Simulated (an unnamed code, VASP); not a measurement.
# Cross-check of HfS2 between VASP and the unnamed code, part 2 of 2

One calculation is typed for both programs; each brings its own data sets and cutoff. How far apart do they land?

VASP 6.6.1 and the unnamed code.

So far: Set-up; VASP: band structure, HSE06.

**3. The unnamed code: band structure, HSE06**

Level of this step: the unnamed code beside VASP: Kohn-Sham DFT, plane waves, HSE06 (unnamed code).

The unnamed code runs on its default PAW (the set named soft_2) files.

The same cell, functional, mesh and smearing now go to the unnamed code, which takes its cutoff from its data sets.

input.yaml reads:

```yaml
crystal:
  lattice:
    - [3.63966418, 0.0, 0.0]
    - [-1.81983209, 3.1520416411, 0.0]
    - [0.0, 0.0, 6.05556247]
  atoms:
    - { symbol: Hf, position: [0.0, 0.0, 0.0] }
    - { symbol: S, position: [0.66666667, 0.33333333, 0.76395205] }
    - { symbol: S, position: [0.33333333, 0.66666667, 0.23604795] }
hamiltonian:
  xc: { exchange: pbe, correlation: pbe, exx: { coeff: 0.25, omega: 0.2 } }
  pseudopotentials: { kind: paw }
kpoints:
  mp_grid: { grid: [4, 4, 3] }
  band_path:
    path:
      - [0.0, 0.0, 0.0]
      - [0.4, 0.0, 0.0]
      - [0.4, 0.2, 0.0]
      - [0.2, 0.2, 0.0]
      - [0.06667, 0.06667, 0.0]
      - [0.0, 0.0, 0.1]
      - [0.0, 0.0, 0.5]
      - [0.4, 0.0, 0.5]
      - [0.5, 0.0, 0.5]
      - [0.4, 0.2, 0.5]
      - [0.2, 0.2, 0.5]
      - [0.5, 0.0, 0.4]
      - [0.33333, 0.33333, 0.0]
      - [0.33333, 0.33333, 0.5]
    npoints: 1
scf:
  occupations: { method: gaussian, width: 0.02 }
  n_extra_bands: 7
output:
  forces: true
  stress: true
  eigenvalues: true
```

The run is started by

```sh
$ dft run input.yaml --threads 4 --pin off --max-ram 9216MiB --backend cpu --events-out ev --progress --plain --runs-dir out
```

Numbers of over 12 decimals in the logs are rounded to 6 here.

What it wrote:

```text
Warning: output.stress: scf.convergence.dr2_threshold = 1e-7 eV (the SCF's general default) is looser than the 3e-10 eV advised for a printed stress (1e-10 eV for each atom of the cell: 3). What an SCF threshold leaves in a stress goes as its square root, and in the free energy as the threshold itself, and one threshold admits the most on a small cell: [figures from the program's tests cut] Set scf.convergence.dr2_threshold to 3e-10 eV or tighter. The threshold is an SCF's pass mark: one that does not reach it within its budget of iterations ends unconverged, or closes short of it on a stop that the run arms, and scf.convergence.dr2_threshold's page says what that costs each kind of run
Warning: output.stress: scf.exx.energy_threshold = 1e-6 eV is looser than the 3e-8 eV advised for a stress under a hybrid functional (1e-8 eV for each atom of the cell: 3). Every SCF of the exchange loop can meet its threshold on dr2 while the loop round them stops early: no threshold on dr2 bounds what that leaves in the stress. Set scf.exx.energy_threshold to 3e-8 eV or tighter. The threshold is the loop's pass mark: a loop that does not reach it within its budget of cycles ends unconverged, and scf.exx.energy_threshold's page has the law
scf.n_extra_bands = 7 over 19 filled bands (N_el = 38.0): the run solves 26 bands
Engine: dft, aarch64-unknown-linux-gnu
Pseudopotentials: kind: paw
Pseudopotential: Hf, paw, valence charge 26, recommended cutoff 420 eV (normal), Hf.paw
Pseudopotential: S, paw, valence charge 6, recommended cutoff 420 eV (normal), S.paw
Functional definition: unnamed
  parameter a_1 = 0.25
  parameter omega_1 = 0.2/angstrom
  exchange = pbe_x + (-a_1)*pbe_x_sr(omega_1) + a_1*exact_x_sr(omega_1)
  correlation = pbe_c
Crystal: 3 atoms, lattice volume = 69.472 Å³
Basis set: ecut = 420 eV, 1317 PW (Γ), exchange–correlation on 50×50×90 points (8 copies of the dense FFT grid, shifted against one another)
Bands: 26, of which v1, the nominal top of the filled ones, is band 19 counted from 1 (18 counted from 0)
Symmetry: 12 space group operations
Space group: P-3m1 (ITA 164), of the structure as read, at distance tolerance 4.1e-5 Å
k-points: 9 of 48
Non-local potential: Hf, projectors of the file, l = 0: 3, l = 1: 2, l = 2: 2, l = 3: 3
Non-local potential: S, projectors of the file, l = 0: 2, l = 1: 2, l = 2: 2
PAW form: soft (Blöchl's): semilocal exchange-correlation on the pseudo side does not see the compensation charge
PAW frozen core: Hf, regenerated for the run's functional, and the local potential with it (the file was generated under x = pbe(κ = 0.804, μ = 0.219515), c = pbe(β = 0.066725))
PAW frozen core: S, regenerated for the run's functional, and the local potential with it (the file was generated under x = pbe(κ = 0.804, μ = 0.219515), c = pbe(β = 0.066725))
PAW one-centre angular grid: Hf, 590 points (default); XC on 64 Gauss nodes
PAW one-centre angular grid: S, 110 points (default); XC on 64 Gauss nodes
Initial density: superposition of atomic densities (neutral atoms: chi_scale 0, normalization atom), corrected by the library's trained network
Initial wavefunctions: pseudopotential atomic-orbital guess
Functional: x = pbe(κ = 0.804, μ = 0.219515), c = pbe(β = 0.066725), warm-up for x = pbe(κ = 0.804, μ = 0.219515) + 0.25 (exact − pbe) at short range (hse, ω = 0.2 Å⁻¹), c = pbe(β = 0.066725)
SCF iter   1: F=—  HF=-17530.109512 eV  |F-HF|=—  |Δ(HF+E_count)|=         —  Δρ=1.69e-3  dr2=1.32e-3  ethr=1.77e-3  ⟨swp⟩=9.3  Hψ=1016  notcnv=0
preconditioner: auto → none  [insulator: Δε(μ)=1.247 eV  Ē_g=13.255 eV  σ=0.020 eV  W_gap=1.00  n_scr=22 (ndim 8)  ℏωp=24.4 eV  f_vac=0.109  D(μ)=0.00/eV (n_scr^D=0)]
SCF iter   2: F=—  HF=-17530.109417 eV  |F-HF|=—  |Δ(HF+E_count)|=   9.55e-5  Δρ=7.43e-4  dr2=2.06e-4  ethr=3.47e-6  ⟨swp⟩=5.3  Hψ=811  notcnv=0  defer=2
SCF iter   3: F=-17530.109683 eV  HF=-17530.109602 eV  |F-HF|=8.06e-5  |Δ(HF+E_count)|=   1.85e-4  Δρ=3.76e-4  dr2=4.67e-5  ethr=5.41e-7  ⟨swp⟩=3.1  Hψ=550  notcnv=0  defer=1
SCF 1 stopped early in 3 iterations: F = -17530.109683 eV  dr2 = 4.67e-5
  greatest PAW one-centre occupation: 0.999 electrons in one spin orbital (limit 2), on the Hf atom at site 0 (counted from 0), in its partial waves of l = 0
Initial density: handed on by an earlier stage of this run
Initial wavefunctions: those handed on with the density
Functional: x = pbe(κ = 0.804, μ = 0.219515) + 0.25 (exact − pbe) at short range (hse, ω = 0.2 Å⁻¹), c = pbe(β = 0.066725)
Exchange kernel: α = 0.2500, screened, ω = 0.2000 Å⁻¹, Wigner–Seitz truncation, v(0) = 1100.5099 eV·Å³, q-mesh 4×4×3, nearest image of the exchange supercell L = 14.56 Å, pair-density grid 18×18×27, without the augmentation charges, whose exchange is taken in its separable form by FFT convolution over the k-point mesh (sized by the pseudopotential files, 24×24×45 at the most), smooth part of the exact exchange by density-matrix convolution
Frozen-core exchange: fock
SCF iter   1: F=—  HF=-17531.871595 eV  |F-HF|=—  |Δ(HF+E_count)|=         —  Δρ=6.30e-3  dr2=5.47e-2  ethr=1.23e-6  ⟨swp⟩=8.7  Hψ=1212  notcnv=0
preconditioner: auto → none  [insulator: Δε(μ)=2.188 eV  Ē_g=16.381 eV  σ=0.020 eV  W_gap=1.00  n_scr=22 (ndim 8)  ℏωp=24.4 eV  f_vac=0.109  D(μ)=0.00/eV (n_scr^D=0)]
[...]
SCF iter   7: F=—  HF=-17531.826741 eV  |F-HF|=—  |Δ(HF+E_count)|=   2.47e-4  Δρ=1.50e-4  dr2=4.57e-5  ethr=3.95e-8  ⟨swp⟩=4.4  Hψ=649  notcnv=0
iter 8 solved again at ethr=6.04e-10 eV; its pass at ethr=3.95e-8 eV (dr2=2.30e-7 eV) is discarded
SCF iter   8: F=-17531.826727 eV  HF=-17531.826727 eV  |F-HF|=4.77e-8  |Δ(HF+E_count)|=   1.40e-5  Δρ=2.39e-5  dr2=1.18e-6  ethr=6.04e-10  ⟨swp⟩=4.9  Hψ=1118  notcnv=0  defer=3
SCF 2 stopped early in 8 iterations: F = -17531.826727 eV  dr2 = 1.18e-6
  Residual-converged pass: ⟨swp⟩=3.0  Hψ=478  notcnv=0  max |occ|·‖R‖ = 6.6e-6 eV (tolerance 6.7e-6 eV)  dr2=1.18e-6  dr2_onsite=1.10e-7  max |Δocc| = 0.0e0
  greatest PAW one-centre occupation: 1.002 electrons in one spin orbital (limit 2), on the Hf atom at site 0 (counted from 0), in its partial waves of l = 0
hybrid outer 1: dexx = +1.528e-2 eV, tail = 1.13e-3 eV
Exchange kernel: α = 0.2500, screened, ω = 0.2000 Å⁻¹, Wigner–Seitz truncation, v(0) = 1100.5099 eV·Å³, q-mesh 4×4×3, nearest image of the exchange supercell L = 14.56 Å, pair-density grid 18×18×27, without the augmentation charges, whose exchange is taken in its separable form by FFT convolution over the k-point mesh (sized by the pseudopotential files, 24×24×45 at the most), smooth part of the exact exchange by density-matrix convolution
Frozen-core exchange: fock
SCF iter   1: F=—  HF=-17531.826497 eV  |F-HF|=—  |Δ(HF+E_count)|=         —  Δρ=9.89e-5  dr2=1.27e-5  ethr=1.49e-5  ⟨swp⟩=2.3  Hψ=471  notcnv=0
preconditioner: auto → none  [insulator: Δε(μ)=2.122 eV  Ē_g=16.115 eV  σ=0.020 eV  W_gap=1.00  n_scr=22 (ndim 8)  ℏωp=24.4 eV  f_vac=0.110  D(μ)=0.00/eV (n_scr^D=0)]
SCF iter   2: F=—  HF=-17531.826494 eV  |F-HF|=—  |Δ(HF+E_count)|=   2.54e-6  Δρ=2.87e-5  dr2=4.10e-7  ethr=3.25e-8  ⟨swp⟩=3.0  Hψ=455  notcnv=0
SCF iter   3: F=—  HF=-17531.826495 eV  |F-HF|=—  |Δ(HF+E_count)|=   1.22e-6  Δρ=8.19e-6  dr2=6.86e-8  ethr=6.78e-10  ⟨swp⟩=4.1  Hψ=693  notcnv=0
SCF iter   4: F=—  HF=-17531.826495 eV  |F-HF|=—  |Δ(HF+E_count)|=   2.44e-8  Δρ=1.33e-6  dr2=2.53e-9  ethr=1.57e-10  ⟨swp⟩=3.0  Hψ=504  notcnv=0
SCF iter   5: F=-17531.826495 eV  HF=-17531.826495 eV  |F-HF|=6.40e-10  |Δ(HF+E_count)|=   1.78e-8  Δρ=1.09e-6  dr2=9.36e-10  ethr=2.14e-12  ⟨swp⟩=4.4  Hψ=775  notcnv=0  defer=1
SCF 3 converged in 5 iterations: F = -17531.826495 eV  dr2 = 9.36e-10
  Residual-converged pass: ⟨swp⟩=2.7  Hψ=417  notcnv=0  max |occ|·‖R‖ = 5.4e-7 eV (tolerance 5.4e-7 eV)  dr2=9.35e-10  dr2_onsite=4.43e-11  max |Δocc| = 0.0e0
hybrid outer 2: dexx = +1.439e-6 eV, tail = 8.20e-8 eV, Δε = 5.87e-3 eV (about 2.20e-4 eV left of the loop's levels), ΔF = 1.49e-2 eV/Å (tail 2.65e-3)
Exchange kernel: α = 0.2500, screened, ω = 0.2000 Å⁻¹, Wigner–Seitz truncation, v(0) = 1100.5099 eV·Å³, q-mesh 4×4×3, nearest image of the exchange supercell L = 14.56 Å, pair-density grid 18×18×27, without the augmentation charges, whose exchange is taken in its separable form by FFT convolution over the k-point mesh (sized by the pseudopotential files, 24×24×45 at the most), smooth part of the exact exchange by density-matrix convolution
Frozen-core exchange: fock
SCF iter   1: F=—  HF=-17531.826495 eV  |F-HF|=—  |Δ(HF+E_count)|=         —  Δρ=2.86e-6  dr2=3.54e-9  ethr=1.08e-9  ⟨swp⟩=5.4  Hψ=545  notcnv=0
preconditioner: auto → none  [insulator: Δε(μ)=2.124 eV  Ē_g=16.115 eV  σ=0.020 eV  W_gap=1.00  n_scr=22 (ndim 8)  ℏωp=24.4 eV  f_vac=0.110  D(μ)=0.00/eV (n_scr^D=0)]
SCF iter   2: F=-17531.826495 eV  HF=-17531.826495 eV  |F-HF|=2.84e-10  |Δ(HF+E_count)|=  3.71e-10  Δρ=5.84e-7  dr2=4.92e-10  ethr=6.72e-12  ⟨swp⟩=4.0  Hψ=581  notcnv=0
SCF 4 converged in 2 iterations: F = -17531.826495 eV  dr2 = 4.92e-10
  Residual-converged pass: ⟨swp⟩=3.0  Hψ=439  notcnv=0  max |occ|·‖R‖ = 8.8e-7 eV (tolerance 9.2e-7 eV)  dr2=4.95e-10  dr2_onsite=7.94e-11  max |Δocc| = 0.0e0
hybrid outer 3: dexx = +9.680e-10 eV, tail = 1.35e-9 eV, Δε = 1.22e-4 eV (about 2.75e-5 eV left of the loop's levels), ΔF = 1.03e-5 eV/Å (tail 2.62e-4)
NSCF: frozen V_eff on 14 k-points
hybrid SCF converged: 3 outer / 15 inner (+3 warm-up), last move |dexx| = 9.68e-10 eV, tail = 1.35e-9 eV
Stability not checked: this state was not tested for a lower state beside it, because the functional holds exact exchange (a hybrid, or Hartree-Fock), whose exchange loop this test does not read (fock_operator; see scf.lower_state_search)
Free energy (F): -17531.826495 eV
Frozen-core exchange: fock
Harris-Foulkes:  -17531.826495 eV  (|F-HF|=2.84e-10)
Internal energy: -17531.826495 eV  (E = F + TS)
E sigma→0 (E₀):  -17531.826495 eV
Fermi energy:    8.887179 eV
--- Per-component energies (eV) ---
  E_band       = -322.632276
  E_kinetic    = 629.957165
  E_local      = -8452.742016  (includes V_loc(G=0)·N_el)
  E_nonlocal   = -1202.153306
  E_hartree    = 3897.014526
  E_xc         = -391.611429
  E_vxc        = -349.328410  (∫ρ·V_xc dr)
  E_exx        = -138.404504  (= α·E_x^exact, valence–valence)
  E_paw        = -8078.548445  (= ΣΔE_a)
  E_vpaw       = 1534.413962  (= ΣTr[D̂ρ^β])
  E_aug_tail   = 0.000002  (compensation charges beyond the density's cutoff)
  E_ewald      = -3796.304433
  E_core_change = 0.965945  (= ΣΔE_core)
  E_smearing   = -0.000000  (= −TS)
  E_closure    = 0.000001  (closes the sum)
  Σ components = -17531.826495   (vs F -17531.826495, Δ=0.00e0)
--- Forces (eV/Å), atoms counted from 1 ---
  atom   1  Hf    -0.00000000     0.00000000     0.00000000
  atom   2  S      0.00000000     0.00000000    -0.03752446
  atom   3  S     -0.00000000    -0.00000000     0.03752446
  max |Σ_I F_I| component: 5.26e-30 eV/Å
--- Stress (GPa, compression-positive) ---
        1.369978      -0.000000       0.000000
        0.000000       1.369978       0.000000
        0.000000       0.000000       1.159790
  P = ⅓ Tr σ = 1.2999 GPa (12.999 kbar)
--- Band table (eV; the first three rows and the last of 9) ---
  k-point 0: bands = [... 15 lower, 4.8057, 7.8129, 7.8254, 7.8254, 10.8546, 10.8546, 11.6216, 14.4615, ... 3 higher]
  k-point 1: bands = [... 15 lower, 4.8273, 6.6171, 7.7545, 7.7545, 10.8298, 10.8298, 11.8567, 14.7992, ... 3 higher]
  k-point 2: bands = [... 15 lower, 5.0541, 5.1023, 6.8042, 7.4716, 10.4804, 12.2115, 12.5046, 14.3920, ... 3 higher]
  k-point 8: bands = [... 15 lower, 4.8311, 5.4335, 5.6836, 6.4995, 11.4481, 11.8750, 13.0662, 14.3832, ... 3 higher]
```

Run time: 39 s. Hardware: 4 threads of Arm Neoverse V2, shared host; peak memory 0.8 GiB.

The column dr2 measures how far the density is from self-consistency, as an energy; F and HF (Harris–Foulkes) agree once it is small.

**4. Differences**

Known differences besides the potentials themselves: exact exchange at q = 0 is treated differently, which shows on coarse meshes; VASP keeps PBE cores, the unnamed code makes them for the functional; the data sets hold 38 valence electrons in the unnamed code (default PAW (the set named soft_2) files) and 22 in VASP; the cutoff is 420 eV in the unnamed code and 400 eV in VASP; VASP takes a coarser grid for exact exchange (PRECFOCK = Fast). Total energies have different zeros and are not compared.

Compared:

| quantity | unnamed code | VASP | difference |
| --- | --- | --- | --- |
| gap over the path points (eV) | 2.024 | 2.002 | +0.022 |

Forces (eV/Å; atoms numbered as in POSCAR):

| atom | unnamed code x, y, z | VASP x, y, z |
| --- | --- | --- |
| Hf1 | 0.000, 0.000, 0.000 | 0.000, 0.000, 0.000 |
| S2 | 0.000, 0.000, -0.038 | 0.000, 0.000, 0.105 |
| S3 | 0.000, 0.000, 0.038 | 0.000, 0.000, -0.105 |

Levels at points of the path, from each program's valence-band top (eV; 4 filled, then empty):

```
k (reciprocal lattice)                                 unnamed                                    VASP
     0.000 0.000 0.000  -3.07 -0.07 -0.05 -0.05 2.98 2.98 3.74  -3.06 -0.07 -0.05 -0.05 2.94 2.94 3.70
     0.400 0.000 0.000  -2.91 -2.71 -1.51 -1.39 2.24 5.04 5.24  -2.91 -2.70 -1.52 -1.38 2.21 4.99 5.20
     0.400 0.200 0.000  -2.96 -2.47 -2.32 -1.77 3.31 4.79 4.95  -2.95 -2.46 -2.33 -1.76 3.28 4.75 4.91
     0.200 0.200 0.000  -3.32 -2.69 -2.09 -0.88 3.32 4.01 5.37  -3.32 -2.68 -2.08 -0.87 3.29 3.98 5.32
     0.067 0.067 0.000   -2.99 -0.96 -0.45 0.00 3.15 3.23 4.01   -2.98 -0.96 -0.45 0.00 3.12 3.20 3.97
     0.000 0.000 0.100  -3.07 -0.22 -0.06 -0.06 2.97 2.97 3.79  -3.06 -0.22 -0.06 -0.06 2.94 2.94 3.75
     0.000 0.000 0.500  -3.04 -1.72 -0.15 -0.15 2.94 2.94 4.02  -3.03 -1.72 -0.14 -0.14 2.91 2.91 3.97
     0.400 0.000 0.500  -2.81 -2.37 -1.24 -1.06 2.11 5.07 5.16  -2.80 -2.36 -1.23 -1.07 2.09 5.01 5.12
     0.500 0.000 0.500  -2.85 -2.50 -1.23 -1.03 2.02 5.21 5.27  -2.84 -2.50 -1.22 -1.03 2.00 5.15 5.22
     0.400 0.200 0.500  -2.96 -2.58 -2.04 -1.46 3.11 4.80 4.96  -2.95 -2.58 -2.04 -1.46 3.09 4.75 4.91
```

The forces differ by 67 meV/Å r.m.s., which is 135.7 % of the r.m.s. force of 0.05 eV/Å (both taken over all components). Among the levels compared at these points, filled levels agree within 19 meV and empty ones within 58 meV.

**5. Further runs**

Further runs change the set-up of one program: the unnamed code's method, potentials or start, or VASP's data sets, cutoff or form of LDA. The table gives the unnamed code less VASP for each quantity, since a change that brings one quantity closer may part another.

```csv
run,r.m.s. force difference (meV/Å),gap over the path points (eV)
as above,67,0.022
cores kept as stored,65,0.025
The unnamed code's larger PAW set (cutoff 620 eV),69,0.018
norm-conserving potentials (cutoff 789 eV),83,0.055
```

Wall times of the further runs, in the table's order: the unnamed code 40 s, the unnamed code 1.9 min and the unnamed code 37 s, on 4 threads of Arm Neoverse V2, shared host.

**6. Outcome**

| Item | Value |
| --- | --- |
| r.m.s. force difference (band structure, HSE06) | 67 meV/Å |

**Reading.** The r.m.s. force difference is 67 meV/Å (band structure, HSE06), beyond the 12 meV/Å picked in this series as the mark of a large difference. Band structure, HSE06, norm-conserving potentials (cutoff 789 eV): the difference in gap over the path points goes from 0.022 to 0.055 eV. How closely two codes agree says nothing of how well the functional describes the real material.

[Lines on the potential files, build, host, timing and source positions are cut from VASP's logs without a mark.]

[Logs are printed without paths, hosts, clocks, repeated set-up lines and the standing remarks that a program may print on its own settings, such as how far it seeks lower states.]

[Hosts, paths, dates, database ids (printed as entryN), source tags and the programs' standing remarks are cut or masked in the printed files.]
